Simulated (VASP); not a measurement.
# KRb2CrF6 (Fm-3m) in VASP: single point with PBEsol

Aim: the single point of KRb2CrF6 with PBEsol.

Program: VASP 6.6.1. These are calculated values, not measurements. Logs are shortened: lines on timing, memory, paths and dates and some standing lists are left out, and cuts for length are marked.

## (1) The cell of the first run

Symmetry: Fm-3m, No. 225, cubic system. The conventional cell has a = 8.860 Å, b = 8.860 Å, c = 8.860 Å, α = 90.00°, β = 90.00°, γ = 90.00°. F (site symmetry 4mm) has 1 Cr at 1.95 Å and 1 K at 2.48 Å within 2.6 Å. Rb (site symmetry -43m) has 12 F at 3.14 Å and 4 K at 3.84 Å and 4 Cr at 3.84 Å within 4.1 Å. K (site symmetry m-3m) has 6 F at 2.48 Å within 3.3 Å. Within 2.6 Å of Cr (site symmetry m-3m) lie 6 F at 1.95 Å.

## (2) Single point, PBEsol

Contents of INCAR:

```
ALGO = Normal
EDIFF = 1E-6
ENCUT = 700
GGA = PS
GGA_COMPAT = F
ISIF = 2
ISMEAR = -1
LASPH = T
LCHARG = F
LREAL = F
LWAVE = F
NBANDS = 52
NELM = 120
PREC = Accurate
SIGMA = 0.1
```

Contents of KPOINTS:

```
k-points
0
Gamma
  4 4 4
```

Contents of POSCAR:

```
KRb2CrF6
1.0
    0.0000000000      4.4298468900      4.4298468900
    4.4298468900      0.0000000000      4.4298468900
    4.4298468900      4.4298468900      0.0000000000
F Rb K Cr
6 2 1 1
Direct
    0.7800000000      0.2200000000      0.2200000000
    0.2200000000      0.7800000000      0.2200000000
    0.2200000000      0.7800000000      0.7800000000
    0.7800000000      0.2200000000      0.7800000000
    0.2200000000      0.2200000000      0.7800000000
    0.7800000000      0.7800000000      0.2200000000
    0.2500000000      0.2500000000      0.2500000000
    0.7500000000      0.7500000000      0.7500000000
    0.5000000000      0.5000000000      0.5000000000
    0.0000000000      0.0000000000      0.0000000000
```

Potentials or basis: VASP PAW PBE potentials, release 64 (F, Rb_sv, K_sv, Cr_sv).

Run with:

```bash
> cat potpaw_PBE.64/F/POTCAR potpaw_PBE.64/Rb_sv/POTCAR potpaw_PBE.64/K_sv/POTCAR potpaw_PBE.64/Cr_sv/POTCAR > POTCAR
> mpirun -np 1 vasp_std > vasp.out
```

OUTCAR:

```text
EDIFF = 1E-6
   ENCUT = 700
   GGA = PS
   ISIF = 2
   ISMEAR = -1
   LASPH = T
   LREAL = F
   NELM = 120
   PREC = Accurate

 ion  position               nearest neighbor table
   1  0.780  0.220  0.220-  10 1.95   9 2.48   7 3.14   8 3.14   8 3.14   7 3.14
   2  0.220  0.780  0.220-  10 1.95   9 2.48   7 3.14   8 3.14   8 3.14   7 3.14
   3  0.220  0.780  0.780-  10 1.95   9 2.48   8 3.14   8 3.14   7 3.14   7 3.14
   4  0.780  0.220  0.780-  10 1.95   9 2.48   8 3.14   8 3.14   7 3.14   7 3.14
   5  0.220  0.220  0.780-  10 1.95   9 2.48   7 3.14   8 3.14   8 3.14   7 3.14
   6  0.780  0.780  0.220-  10 1.95   9 2.48   8 3.14   8 3.14   7 3.14   7 3.14
   7  0.250  0.250  0.250-   1 3.14   4 3.14   6 3.14   2 3.14   3 3.14   6 3.14   3 3.14   4 3.14
                             5 3.14   1 3.14   2 3.14   5 3.14  10 3.84  10 3.84  10 3.84   9 3.84
   8  0.750  0.750  0.750-   3 3.14   4 3.14   6 3.14   1 3.14   2 3.14   6 3.14   1 3.14   4 3.14
                             5 3.14   2 3.14   3 3.14   5 3.14   9 3.84  10 3.84   9 3.84  10 3.84
   9  0.500  0.500  0.500-   1 2.48   2 2.48   3 2.48   4 2.48   5 2.48   6 2.48   7 3.84   7 3.84
                             7 3.84   7 3.84   8 3.84   8 3.84   8 3.84   8 3.84
  10  0.000  0.000  0.000-   1 1.95   2 1.95   3 1.95   4 1.95   5 1.95   6 1.95   8 3.84   8 3.84
                             8 3.84   7 3.84   8 3.84   7 3.84   7 3.84   7 3.84

  LATTYP: Found a face centered cubic cell.
 ALAT       =     8.8596937800

  Lattice vectors:

 A1 = (   0.0000000000,   4.4298468900,   4.4298468900)
 A2 = (   4.4298468900,   0.0000000000,   4.4298468900)
 A3 = (   4.4298468900,   4.4298468900,   0.0000000000)

Analysis of symmetry for initial positions (statically):
=====================================================================
 Subroutine PRICEL returns:
 Original cell was already a primitive cell.

 Routine SETGRP: Setting up the symmetry group for a
 face centered cubic supercell.

 Subroutine GETGRP returns: Found 48 space group operations
 (whereof 48 operations were pure point group operations)
 out of a pool of 48 trial point group operations.

The static configuration has the point symmetry O_h .

Analysis of symmetry for dynamics (positions and initial velocities):
=====================================================================
 Subroutine PRICEL returns:
 Original cell was already a primitive cell.

 Routine SETGRP: Setting up the symmetry group for a
 face centered cubic supercell.

 Subroutine GETGRP returns: Found 48 space group operations
 (whereof 48 operations were pure point group operations)
 out of a pool of 48 trial point group operations.

The dynamic configuration has the point symmetry O_h .

 Subroutine INISYM returns: Found 48 space group operations
 (whereof 48 operations are pure point group operations),
 and found     1 'primitive' translations

----------------------------------------------------------------------------------------

                                     Primitive cell

  volume of cell :     173.8586

  direct lattice vectors                    reciprocal lattice vectors
     0.000000000  4.429846890  4.429846890    -0.112870718  0.112870718  0.112870718
     4.429846890  0.000000000  4.429846890     0.112870718 -0.112870718  0.112870718
     4.429846890  4.429846890  0.000000000     0.112870718  0.112870718 -0.112870718

  length of vectors
     6.264749551  6.264749551  6.264749551     0.195497819  0.195497819  0.195497819

  position of ions in fractional coordinates (direct lattice)
     0.780000000  0.220000000  0.220000000
     0.220000000  0.780000000  0.220000000
     0.220000000  0.780000000  0.780000000
     0.780000000  0.220000000  0.780000000
     0.220000000  0.220000000  0.780000000
     0.780000000  0.780000000  0.220000000
     0.250000000  0.250000000  0.250000000
     0.750000000  0.750000000  0.750000000
     0.500000000  0.500000000  0.500000000
     0.000000000  0.000000000  0.000000000

  ion indices of the primitive-cell ions
   primitive index   ion index
                 1           1
                 2           2
                 3           3
                 4           4
                 5           5
                 6           6
                 7           7
                 8           8
                 9           9
                10          10

----------------------------------------------------------------------------------------

 KPOINTS: k-points

Automatic generation of k-mesh.
 Grid dimensions read from file:
 generate k-points for:    4    4    4

 Generating k-lattice:

  Cartesian coordinates                     Fractional coordinates (reciprocal lattice)
    -0.028217680  0.028217680  0.028217680     0.250000000  0.000000000  0.000000000
     0.028217680 -0.028217680  0.028217680     0.000000000  0.250000000  0.000000000
     0.028217680  0.028217680 -0.028217680     0.000000000  0.000000000  0.250000000

  Length of vectors
     0.048874455  0.048874455  0.048874455

  Shift w.r.t. Gamma in fractional coordinates (k-lattice)
     0.000000000  0.000000000  0.000000000

 Subroutine IBZKPT returns following result:
 ===========================================

 Found      8 irreducible k-points:

 Following reciprocal coordinates:
            Coordinates               Weight
  0.000000  0.000000  0.000000      1.000000
  0.250000  0.000000  0.000000      8.000000
  0.500000  0.000000  0.000000      4.000000
  0.250000  0.250000  0.000000      6.000000
  0.500000  0.250000  0.000000     24.000000
 -0.250000  0.250000  0.000000     12.000000
  0.500000  0.500000  0.000000      3.000000
 -0.250000  0.500000  0.250000      6.000000
   k-points           NKPTS =      8   k-points in BZ     NKDIM =      8   number of bands    NBANDS=     52
   number of dos      NEDOS =    301   number of ions     NIONS =     10
   total plane-waves  NPLWV = 157464
   dimension x,y,z NGX =    54 NGY =   54 NGZ =   54
   dimension x,y,z NGXF=   108 NGYF=  108 NGZF=  108
   ions per type =               6   2   1   1
   NGX,Y,Z   is equivalent  to a cutoff of  14.33, 14.33, 14.33 a.u.
   NGXF,Y,Z  is equivalent  to a cutoff of  28.66, 28.66, 28.66 a.u.
 SYSTEM =  unknown system
   PREC   = accura    normal or accurate (medium, high low for compatibility)
   ISTART =      0    job   : 0-new  1-cont  2-samecut
   ICHARG =      2    charge: 1-file 2-atom 10-const
   ISPIN  =      1    spin polarized calculation?
   LNONCOLLINEAR =      F non collinear calculations
   LSORBIT =      F    spin-orbit coupling
   LASPH  =      T    aspherical Exc in radial PAW
   ENCUT  =  700.0 eV  51.45 Ry    7.17 a.u.  13.51 13.51 13.51*2*pi/ulx,y,z
   NELM   =    120;   NELMIN=  2; NELMDL= -5     # of ELM steps
   EDIFF  = 0.1E-05   stopping-criterion for ELM
   LREAL  =      F    real-space projection
   EDIFFG = 0.1E-04   stopping-criterion for IOM
   NSW    =      0    number of steps for IOM
   IBRION =     -1    ionic relax: 0-MD 1-quasi-New 2-CG
   NFREE  =      0    steps in history (QN), initial steepest desc. (CG)
   ISIF   =      2    stress and relaxation
   ISYM   =      2    0-nonsym 1-usesym 2-fastsym
   POTIM  = 0.5000    time-step for ionic-motion
   TEBEG  =    0.0;   TEEND  =   0.0 temperature during run
   PSTRESS=    0.0 pullay stress
   NELECT =      83.0000    total number of electrons
   NUPDOWN=      -1.0000    fix difference up-down
   EMIN   =  10.00;   EMAX   =-10.00  energy-range for DOS
   EFERMI =   0.00;   METHOD = LEGACY
   ISMEAR =    -1;   SIGMA  =   0.10  broadening in eV -4-tet -1-fermi 0-gaus
   EFERMI_NEDOS =   21; number of points for ismear=-14 and -15
   IALGO  =     38    algorithm
   IMIX   =      4    mixing-type and parameters
     AMIX     =   0.40;   BMIX     =  1.00
     AMIX_MAG =   1.60;   BMIX_MAG =  1.00
  volume/ion in A,a.u.               =      17.39       117.33
  Fermi-wavevector in a.u.,A,eV,Ry     =   1.279486  2.417878 22.273880  1.637084
  Thomas-Fermi vector in A             =   2.411969
   LORBIT       =      0    0 simple, 1 ext, 2 COOP (PROOUT), +10 PAW based schemes
   GGA     = PS    functional components
   LHFCALC =     F    Hartree Fock is set to
   AEXX    =    0.0000 exact exchange contribution
   IVDW    =     0    specifies the selected vdW correction
   LEPSILON=     F    determine dielectric tensor
   LRPA    =     F    only Hartree local field effects (RPA)
 non-spin polarized calculation
  energy-cutoff  :      700.00
  volume of cell :      173.86
 maximum number of plane-waves:      7391
   NGX = 27   NGY = 27   NGZ = 27

 number of electron      83.0000006 magnetization

 Free energy of the ion-electron system (eV)
  ---------------------------------------------------
  ext. energy  EPLUGINS =         0.00000000
  ---------------------------------------------------
  free energy    TOTEN  =       -51.47378449 eV

  energy without entropy =      -51.06273053  energy(sigma->0) =      -51.26825751

 E-fermi :   2.1198     XC(G=0):  -9.0385

 val. band max:        2.1150684220   @ k =  -0.2500   0.2500   0.0000
 cond. band min:       2.1232428533   @ k =  -0.2500   0.2500   0.0000
 fundamental gap:      0.0081744313
 Fermi energy:         2.1197569114

 k-point     1 :       0.0000    0.0000    0.0000
  band No.  band energies     occupation
      1     -70.2874      2.00000
      2     -41.7544      2.00000
      3     -41.7544      2.00000
      4     -41.7544      2.00000
      5     -27.3742      2.00000
      6     -25.0419      2.00000
[... 44 lines left out ...]
     51       7.6437      0.00000
     52       8.4599      0.00000

 k-point     2 :       0.2500    0.0000    0.0000
  band No.  band energies     occupation
      1     -70.2874      2.00000
      2     -41.7544      2.00000
      3     -41.7544      2.00000
      4     -41.7544      2.00000
      5     -27.3734      2.00000
      6     -25.0348      2.00000
[... 322 lines left out ...]
 k-point     8 :      -0.2500    0.5000    0.2500
  band No.  band energies     occupation
      1     -70.2874      2.00000
      2     -41.7544      2.00000
      3     -41.7544      2.00000
      4     -41.7544      2.00000
      5     -27.3723      2.00000
      6     -25.0185      2.00000
[... 44 lines left out ...]
     51       8.1019      0.00000
     52       8.4469      0.00000

------------------------ aborting loop because EDIFF is reached ----------------------------------------

  FORCE on cell =-STRESS in cart. coord.  units (eV):
  Direction    XX          YY          ZZ          XY          YZ          ZX
  --------------------------------------------------------------------------------------
  -------------------------------------------------------------------------------------
  Total       -3.2261729     -3.2261729     -3.2261729      0.0000000     -0.0000000      0.0000000
  in kB      -29.7304907    -29.7304907    -29.7304907      0.0000000     -0.0000000      0.0000000
  external PRESSURE =     -29.7304907 kB  Pullay stress =       0.0000000 kB

 VOLUME and BASIS-vectors are now :
 -----------------------------------------------------------------------------
  energy-cutoff  :      700.00
  volume of cell :      173.86
      direct lattice vectors                 reciprocal lattice vectors
     0.000000000  4.429846890  4.429846890    -0.112870718  0.112870718  0.112870718
     4.429846890  0.000000000  4.429846890     0.112870718 -0.112870718  0.112870718
     4.429846890  4.429846890  0.000000000     0.112870718  0.112870718 -0.112870718

 POSITION                                       TOTAL-FORCE (eV/Angst)
 -----------------------------------------------------------------------------------
      1.94913      4.42985      4.42985        -0.786158      0.000000      0.000000
      4.42985      1.94913      4.42985        -0.000000     -0.786158      0.000000
      6.91056      4.42985      4.42985         0.786158      0.000000      0.000000
      4.42985      6.91056      4.42985        -0.000000      0.786158      0.000000
      4.42985      4.42985      1.94913        -0.000000      0.000000     -0.786158
      4.42985      4.42985      6.91056        -0.000000      0.000000      0.786158
      2.21492      2.21492      2.21492        -0.000000      0.000000      0.000000
      6.64477      6.64477      6.64477        -0.000000      0.000000      0.000000
      4.42985      4.42985      4.42985        -0.000000      0.000000      0.000000
      0.00000      0.00000      0.00000        -0.000000      0.000000      0.000000
 -----------------------------------------------------------------------------------
    total drift:                                0.000000      0.000000      0.000000

  FREE ENERGIE OF THE ION-ELECTRON SYSTEM (eV)
  ---------------------------------------------------
  free  energy   TOTEN  =       -51.4737844935 eV

  energy  without entropy=      -51.0627305317  energy(sigma->0) =      -51.26825751
```

Run time: 2.1 min. Hardware: 1 thread of AMD EPYC 9R45 (Zen 5), shared host; peak memory 0.41 GiB.

Results:

```
Free energy            : -51.4738 eV
Pressure               : -3.0 GPa
Largest force          : 0.786 eV/Å
Band gap on the k mesh : zero (an odd number of electrons rules out a gap without spin polarisation)
```

Forces in eV/Å, atoms in the order of the input:
```
F   -0.786  0.000  0.000
F    0.000 -0.786  0.000
F    0.786  0.000  0.000
F    0.000  0.786  0.000
F    0.000  0.000 -0.786
F    0.000  0.000  0.786
Rb   0.000  0.000  0.000
Rb   0.000  0.000  0.000
K    0.000  0.000  0.000
Cr   0.000  0.000  0.000
```

Levels at points of the mesh, in eV from the Fermi level:
```
           k point  band 38  band 39  band 40  band 41  band 42  band 43  band 44  band 45
(0.00, 0.00, 0.00)    -4.42    -4.42    -4.42    -0.05    -0.05    -0.05     1.75     1.75
(0.50, 0.00, 0.00)    -4.54    -4.54    -4.51    -0.01     0.01     0.01     1.85     1.85
(0.50, 0.50, 0.00)    -4.69    -4.69    -4.44    -0.06     0.05     0.05     1.63     1.77
```

Caveat: the PAW data sets were made with another functional, which shifts forces and pressure a little; an odd number of electrons without spin polarisation forces a metal; a magnetic or distorted state may lie lower; the run has no spin polarisation; semilocal functionals often make such compounds metallic where correlation or magnetic order opens a gap, which also shifts bond lengths.
